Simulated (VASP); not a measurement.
# VASP on SrLi2SnS4: levels and jobs varied, part 3 of 3

How do the results for SrLi2SnS4 move with the method? Left out of this account: 2 further runs (bands with revPBE + SOC: it ended without a result to show; EFG: its status and its log disagree). The start is a cell from a database of measured crystal structures.

VASP 6.6.1, plane waves and PAW; the level of theory is named at each step.

So far, gap on the k-mesh (eV): step 2 (reference run, PBE) 2.67; step 3 (relaxing cell and atoms (RPBE + D4, through ASE), RPBE with D4) 2.65.

## Step 4: Total energy, forces and stress (PBE + D2, through ASE), changed input

This step: PBE with D2; plane waves and PAW (Sn_d, Sr_sv, S, Li_sv) (VASP 6.6.1).

This run is made with a changed input; what comes of it follows.

Contents of run.py:

```python
import numpy as np
from ase.calculators.vasp import Vasp
from ase.io import read
from ase.dft.bandgap import bandgap

atoms = read('structure.vasp')

calc = Vasp(
    xc='pbe',
    pp='PBE',
    prec='Accurate',
    encut=650,
    ediff=1e-06,
    nelm=3,
    ismear=-5,
    sigma=0.05,
    lreal=False,
    algo='Normal',
    ivdw=10,
    nbands=35,
    lorbit=11,
    lwave=False,
    lcharg=False,
    kpar=4,
    isif=2,
    pp_version='64',
    setups={'Sn': '_d', 'Sr': '_sv', 'S': '', 'Li': '_sv'},
    kpts=(4, 4, 4),
    gamma=True,
    txt='vasp.out',
)
atoms.calc = calc

print("energy (eV):", round(atoms.get_potential_energy(), 6))
print("Fermi level (eV):", round(calc.get_fermi_level(), 4))
print("forces (eV/A):")
print(np.round(atoms.get_forces(), 4))
print("stress (GPa, Voigt, tension positive):", np.round(atoms.get_stress() * 160.21766, 3))
gap, p1, p2 = bandgap(calc, direct=False)
print("gap on the mesh (eV):", round(gap, 4))
```

Contents of structure.vasp:

```
SrLi2SnS4
1.0
   -3.3295000000      3.3295000000      3.9590000000
    3.3295000000     -3.3295000000      3.9590000000
    3.3295000000      3.3295000000     -3.9590000000
Sn Sr S Li
1 1 4 2
Direct
    0.0000000000      0.0000000000      0.0000000000
    0.5000000000      0.5000000000      0.0000000000
    0.3779400000      0.9647400000      0.0000000000
    0.6220600000      0.6220600000      0.5868000000
    0.9647400000      0.3779400000      0.0000000000
    0.0352600000      0.0352600000      0.4132000000
    0.7500000000      0.2500000000      0.5000000000
    0.2500000000      0.7500000000      0.5000000000
```

Potentials, in the order of the species: Sn_d, Sr_sv, S and Li_sv (PBE family, release 64).

Command:

```
$ export ASE_VASP_COMMAND="mpirun -np 4 vasp_std"
$ python run.py
```

The log of the run:

```text
energy (eV): -29.681298
Fermi level (eV): 2.1859
forces (eV/A):
[[-0.      0.     -0.    ]
 [-0.      0.     -0.    ]
 [-0.4714  0.4714  0.3776]
 [-0.4714 -0.4714 -0.3776]
 [ 0.4714 -0.4714  0.3776]
 [ 0.4714  0.4714 -0.3776]
 [-0.      0.     -0.    ]
 [ 0.      0.     -0.    ]]
stress (GPa, Voigt, tension positive): [11.285 11.285  9.281 -0.    -0.    -0.   ]
gap on the mesh (eV): 3.8026
```

Elapsed: 16 s, on 4 MPI ranks of AMD EPYC 7R43, shared host; peak memory 1.6 GiB.

ASE turned this into the INCAR:

```
ENCUT = 650.000000
SIGMA = 0.050000
EDIFF = 1.00e-06
ALGO = Normal
GGA = PE
PREC = Accurate
ISIF = 2
ISMEAR = -5
KPAR = 4
LORBIT = 11
NBANDS = 35
NELM = 3
IVDW = 10
LCHARG = .FALSE.
LWAVE = .FALSE.
LREAL = .FALSE.
```

ASE turned this into the KPOINTS:

```
KPOINTS created by Atomic Simulation Environment
0
Gamma
4 4 4
0 0 0
```

vasp.out:

```text
[banner, memory and clock lines left out]
running    4 mpi-ranks, on    1 nodes
[...]
LDA part: xc-table for (Slater+PW92), standard interpolation
 POSCAR, INCAR and KPOINTS ok, starting setup
[...]
entering main loop
       N       E                     dE             d eps       ncg     rms          rms(c)
DAV:   1     0.537315652244E+03    0.53732E+03   -0.27077E+04   910   0.188E+03
DAV:   2     0.493006402554E+02   -0.48802E+03   -0.46885E+03   958   0.460E+02
DAV:   3    -0.277829292351E+02   -0.77084E+02   -0.75843E+02  1073   0.158E+02
|                                                                             |
|           W    W    AA    RRRRR   N    N  II  N    N   GGGG   !!!           |
|           W    W   A  A   R    R  NN   N  II  NN   N  G    G  !!!           |
|           W    W  A    A  R    R  N N  N  II  N N  N  G       !!!           |
|           W WW W  AAAAAA  RRRRR   N  N N  II  N  N N  G  GGG   !            |
|           WW  WW  A    A  R   R   N   NN  II  N   NN  G    G                |
|           W    W  A    A  R    R  N    N  II  N    N   GGGG   !!!           |
|                                                                             |
|     The electronic self-consistency was not achieved in the given           |
|     number of steps (NELM). The forces and other quantities evaluated       |
|     might not be reliable so examine the results carefully. If you find     |
|     spurious results, we suggest increasing NELM, if you were close to      |
|     convergence or switching to a different ALGO or adjusting the           |
|     density mixing parameters otherwise.                                    |
|                                                                             |

   1 F= -.29681298E+02 E0= -.29681298E+02  d E =0.000000E+00
```

From OUTCAR (step 4):

```text
 k-point     1 :       0.0000    0.0000    0.0000
  band No.  band energies     occupation
    ...
     23       1.1485      2.00000
     24       1.2346      2.00000
     25       1.6644      2.00000
     26       1.7274      2.00000
     27       1.8491      2.00000
     28       6.0435      0.00000
     29       6.6137      0.00000
     30       8.0385      0.00000
     31       8.4060      0.00000
     32       9.3811      0.00000
    ...

  Number of pair interactions contributing to vdW energy:  107472

  Edisp (eV):   -1.89837

  Total     -12.36495   -12.36495   -10.16898     0.00000     0.00000     0.00000
  in kB    -112.84940  -112.84940   -92.80782     0.00000     0.00000     0.00000
  external pressure =     -106.17 kB  Pullay stress =        0.00 kB

 POSITION                                       TOTAL-FORCE (eV/Angst)
 -----------------------------------------------------------------------------------
      0.00000      0.00000      0.00000        -0.000000      0.000000     -0.000000
      0.00000      0.00000      3.95900        -0.000000      0.000000     -0.000000
      1.95375     -1.95375      5.31567        -0.471358      0.471358      0.377587
      1.95375      1.95375      2.60233        -0.471358     -0.471358     -0.377587
     -1.95375      1.95375      5.31567         0.471358     -0.471358      0.377587
      1.37575      1.37575     -1.35667         0.471358      0.471358     -0.377587
     -0.00000      3.32950      1.97950        -0.000000      0.000000     -0.000000
      3.32950     -0.00000      1.97950         0.000000      0.000000     -0.000000
 -----------------------------------------------------------------------------------
    total drift:                               -0.000001     -0.000001     -0.000001

  FREE ENERGIE OF THE ION-ELECTRON SYSTEM (eV)
  ---------------------------------------------------
  free  energy   TOTEN  =       -29.6812983915 eV

  energy  without entropy=      -29.6812983915  energy(sigma->0) =      -29.68129839

[... 6 parts as in an earlier step ...]

[... 13 further parts left out ...]
[key lines of the parts left out:]
E-fermi :   2.1859
```

The electronic loop ended without reaching EDIFF, so its numbers are not used.

The fault in the input: too few electronic steps (NELM = "3"). Raise NELM, or leave it at its default of 60.

## Step 5: A single point (BLYP + D3, through ASE), changed input

This step: BLYP with D3, spin-polarised from a ferromagnetic start; plane waves and PAW (Sn_d, Sr_sv, S, Li_sv) (VASP 6.6.1).

A single point gives energy, forces and stress at these settings. BLYP comes from molecular chemistry and underbinds dense solids. D3 makes the C6 coefficients depend on coordination; zero damping switches the term off at short range. Some settings are moved from the usual, to see what they do.

run.py, as its differences from that of step 4:

```diff
@@ -5,6 +5,6 @@
 
-atoms = read('structure.vasp')
+atoms = read('SrLi2SnS4.cif')
 
 calc = Vasp(
-    xc='pbe',
+    xc='blyp',
     pp='PBE',
@@ -13,4 +13,4 @@
     ediff=1e-06,
-    nelm=3,
-    ismear=-5,
+    nelm=100,
+    ismear=-1,
     sigma=0.05,
@@ -18,4 +18,8 @@
     algo='Normal',
-    ivdw=10,
-    nbands=35,
+    ivdw=11,
+    vdw_s6=1.0,
+    vdw_s8=1.682,
+    vdw_sr=1.094,
+    nbands=39,
+    ispin=2,
     lorbit=11,
@@ -27,5 +31,7 @@
     setups={'Sn': '_d', 'Sr': '_sv', 'S': '', 'Li': '_sv'},
-    kpts=(4, 4, 4),
+    kpts=(1, 1, 1),
     gamma=True,
     txt='vasp.out',
+    custom={'VDW_SR8': '1'},
+    magmom=[0.5, 0.0, 0.0, 0.0, 0.0, 0.0, 0.0, 0.0],
 )
@@ -38,2 +44,3 @@
 print("stress (GPa, Voigt, tension positive):", np.round(atoms.get_stress() * 160.21766, 3))
+print("magnetic moment (muB):", round(atoms.get_magnetic_moment(), 3))
 gap, p1, p2 = bandgap(calc, direct=False)
```

Contents of SrLi2SnS4.cif:

```cif
data_SrLi2SnS4
_cell_length_a 6.15181449
_cell_length_b 6.15181449
_cell_length_c 6.15181449
_cell_angle_alpha 114.46621213
_cell_angle_beta 114.46621213
_cell_angle_gamma 99.88591259
_space_group_name_H-M_alt 'P1'
_space_group_name_Hall 'P 1'
_space_group_IT_number 1
loop_
_space_group_symop_operation_xyz
'x,y,z'
loop_
_atom_site_label
_atom_site_type_symbol
_atom_site_symmetry_multiplicity
_atom_site_Wyckoff_symbol
_atom_site_fract_x
_atom_site_fract_y
_atom_site_fract_z
_atom_site_occupancy
Sn1 Sn 1 a 0.0000000000 0.0000000000 0.0000000000 1
Sr1 Sr 1 a 0.5000000000 0.5000000000 0.0000000000 1
S1 S 1 a 0.3779400000 0.9647400000 0.0000000000 1
S2 S 1 a 0.6220600000 0.6220600000 0.5868000000 1
S3 S 1 a 0.9647400000 0.3779400000 0.0000000000 1
S4 S 1 a 0.0352600000 0.0352600000 0.4132000000 1
Li1 Li 1 a 0.7500000000 0.2500000000 0.5000000000 1
Li2 Li 1 a 0.2500000000 0.7500000000 0.5000000000 1
```

The log of the run:

```text
energy (eV): -35.062743
Fermi level (eV): 4.1445
forces (eV/A):
[[-0.      0.      0.    ]
 [-0.      0.      0.    ]
 [ 0.5146 -0.6326  0.    ]
 [ 0.0985  0.1171 -0.801 ]
 [-0.7116  0.3984  0.    ]
 [ 0.0985  0.1171  0.801 ]
 [-0.      0.     -0.    ]
 [-0.      0.      0.    ]]
stress (GPa, Voigt, tension positive): [-2.418 -3.159 -0.632 -0.    -0.    -2.124]
magnetic moment (muB): -0.0
gap on the mesh (eV): 3.0872
```

Wall time 89 s (4 MPI ranks); peak memory 2 GiB; 5.8 min of CPU time.

ASE turned this into the INCAR:

```
AGGAC = 1.000000
AGGAX = 1.000000
ALDAC = 0.000000
ENCUT = 650.000000
SIGMA = 0.050000
VDW_S6 = 1.000000
VDW_S8 = 1.682000
VDW_SR = 1.094000
ALDAX = 1.000000
EDIFF = 1.00e-06
ALGO = Normal
GGA = B5
PREC = Accurate
ISIF = 2
ISMEAR = -1
ISPIN = 2
KPAR = 4
LORBIT = 11
NBANDS = 39
NELM = 100
IVDW = 11
MAGMOM = 1*0.5000 7*0.0000
LCHARG = .FALSE.
LWAVE = .FALSE.
LREAL = .FALSE.
VDW_SR8 = 1  # <Custom ASE key>
```

ASE turned this into the KPOINTS:

```
KPOINTS created by Atomic Simulation Environment
0
Gamma
1 1 1
0 0 0
```

VASP's own log, vasp.out:

```text
[banner, memory and clock lines left out]
running    4 mpi-ranks, on    1 nodes
 distrk:  each k-point on    1 cores,    4 groups
 distr:  one band on    1 cores,    1 groups

 POSCAR found type information on POSCAR SnSrS Li
 POSCAR found :  4 types and       8 ions
 [... a notice as in an earlier step ...]

 LDA part: xc-table for (Slater(with rela. corr.)+VWN5), standard interpolation
 POSCAR, INCAR and KPOINTS ok, starting setup
 FFT: planning ... GRIDC
 FFT: planning ... GRID_SOFT
 FFT: planning ... GRID
 WAVECAR not read
 entering main loop
       N       E                     dE             d eps       ncg     rms          rms(c)
DAV:   1     0.533885230337E+03    0.53389E+03   -0.26727E+04   156   0.168E+03
DAV:   2     0.447218005575E+02   -0.48916E+03   -0.46151E+03   164   0.425E+02
DAV:   3    -0.249249283910E+02   -0.69647E+02   -0.68658E+02   178   0.145E+02
DAV:   4    -0.337898126211E+02   -0.88649E+01   -0.88290E+01   304   0.380E+01
DAV:   5    -0.341111737926E+02   -0.32136E+00   -0.32089E+00   224   0.635E+00    0.205E+01
DAV:   6    -0.320970802189E+02    0.20141E+01   -0.38369E+00   248   0.135E+01    0.152E+01
DAV:   7    -0.319964546580E+02    0.10063E+00   -0.13330E+00   208   0.519E+00    0.690E+00
DAV:   8    -0.319974382397E+02   -0.98358E-03   -0.16115E-01   216   0.240E+00    0.199E+00
DAV:   9    -0.319930824411E+02    0.43558E-02   -0.19066E-02   240   0.710E-01    0.528E-01
DAV:  10    -0.319923749411E+02    0.70750E-03   -0.19426E-03   232   0.305E-01    0.283E-01
DAV:  11    -0.319925833205E+02   -0.20838E-03   -0.53723E-04   208   0.141E-01    0.133E-01
DAV:  12    -0.319926687301E+02   -0.85410E-04   -0.17085E-04   240   0.754E-02    0.328E-02
DAV:  13    -0.319926750282E+02   -0.62981E-05   -0.22681E-05   216   0.267E-02    0.194E-02
DAV:  14    -0.319926763736E+02   -0.13454E-05   -0.51412E-06   201   0.119E-02    0.722E-03
DAV:  15    -0.319926769849E+02   -0.61125E-06   -0.10895E-06   144   0.584E-03
   1 F= -.35062743E+02 E0= -.35062743E+02  d E =-.748508E-10  mag=     0.0000
```

OUTCAR, selected parts (step 5):

```text
   k-points           NKPTS =      1   k-points in BZ     NKDIM =      1   number of bands    NBANDS=     39

   NELECT =      54.0000    total number of electrons

 E-fermi :   4.1445

 spin component 1
 k-point     1 :       0.0000    0.0000    0.0000
  band No.  band energies     occupation
    ...
     24       2.3569      1.00000
     25       2.7970      1.00000
     26       2.8924      1.00000
     27       2.8924      1.00000
     28       5.9797      0.00000
     29       7.1924      0.00000
     30       8.0489      0.00000
     31       8.3397      0.00000
     32       8.6465      0.00000
     33       9.1173      0.00000
    ...

 spin component 2
 k-point     1 :       0.0000    0.0000    0.0000
  band No.  band energies     occupation
    ...
     23       2.2966      1.00000
     24       2.3569      1.00000
     25       2.7970      1.00000
     26       2.8924      1.00000
     27       2.8924      1.00000
     28       5.9796      0.00000
     29       7.1924      0.00000
     30       8.0488      0.00000
     31       8.3397      0.00000
     32       8.6465      0.00000
    ...

 Edisp (eV)   -3.07007

  Total       2.64989     3.46111     0.69302     2.32740     0.00000     0.00000
  in kB      24.18442    31.58800     6.32493    21.24113     0.00000     0.00000
  external pressure =       20.70 kB  Pullay stress =        0.00 kB

 POSITION                                       TOTAL-FORCE (eV/Angst)
 -----------------------------------------------------------------------------------
      0.00000      0.00000      0.00000        -0.000000      0.000000      0.000000
      2.54781      3.03023      0.00000        -0.000000      0.000000      0.000000
      1.30607      5.84678      0.00000         0.514619     -0.632615      0.000000
      1.67473      1.99183      2.76302         0.098478      0.117125     -0.801011
      5.53573      2.29049      0.00000        -0.711575      0.398366      0.000000
     -0.87309     -1.03840      1.94560         0.098478      0.117125      0.801011
      3.07591      0.00000      2.35431        -0.000000      0.000000     -0.000000
     -0.52809      3.03023      2.35431        -0.000000      0.000000      0.000000
 -----------------------------------------------------------------------------------
    total drift:                               -0.000000     -0.000001     -0.000001

  FREE ENERGIE OF THE ION-ELECTRON SYSTEM (eV)
  ---------------------------------------------------
  free  energy   TOTEN  =       -35.0627433048 eV

  energy  without entropy=      -35.0627433047  energy(sigma->0) =      -35.06274330

 magnetization (x)
# of ion       s       p       d       tot
------------------------------------------
    1       -0.000  -0.000   0.000  -0.000
    2       -0.000  -0.000   0.000   0.000
    3        0.000   0.000   0.000   0.000
    4        0.000   0.000   0.000   0.000
    5        0.000   0.000   0.000   0.000
    6        0.000   0.000   0.000   0.000
    7        0.000   0.000   0.000   0.000
    8        0.000   0.000   0.000   0.000
--------------------------------------------------
tot         -0.000   0.000   0.000   0.000

[... 3 parts as in an earlier step ...]

[... 8 further parts left out ...]
```

The run converged; its settings lie outside those of the reference runs, so its numbers are set aside.

Settings moved from the usual: k-mesh = 1×1×1.

## Step 6: What came out

| Quantity | Value |
| --- | --- |
| pressure (PBE, 6×6×6 mesh) | 2.28 GPa |
| gap on the k-mesh (PBE, 6×6×6 mesh) | 2.67 eV |
| relaxed volume (RPBE + D4, 5×5×5 mesh, cell compressed) | 21.79 Å³/atom |
| relaxed conventional cell a, b, c (RPBE + D4, 5×5×5 mesh, cell compressed) | 6.647, 6.647, 7.889 Å |
| space group after relaxing, within 0.02 Å (held by the run) (RPBE + D4, 5×5×5 mesh, cell compressed) | I-42m (No. 121) |

What this shows: Total energies from different functionals or data sets have different zeros and can't be compared. Gaps read on different meshes can't be compared where a mesh misses the band edge. Relaxing cell and atoms (RPBE + D4, cell compressed, through ASE): The cell grew by 24.1 % in volume. From the first step to the last the energy fell by 2.020 eV, and the largest move was 0.043 Å (S3 and 3 other atoms alike). Spin-orbit coupling is left out, and with elements this heavy it would split and shift bands near the edges, and it can change the kind of a small gap. No search among competing phases was made, and a listed structure need not be the one stable at ambient conditions. All values are for a static lattice at zero temperature.

[Lines on the potential files, build, host, timing and source positions are cut from VASP's logs without a mark.]

[Logs are printed without paths, hosts, clocks, repeated set-up lines and the standing remarks that a program may print on its own settings, such as how far it seeks lower states.]

[Hosts, paths, dates, database ids (printed as entryN), source tags and the programs' standing remarks are cut or masked in the printed files.]

[A measured line is paired with the nearest computed mode of its activity, which favours agreement.]

[In band tables of VASP the shares of atoms and orbitals are scaled to a sum of 1 inside the atoms' spheres.]
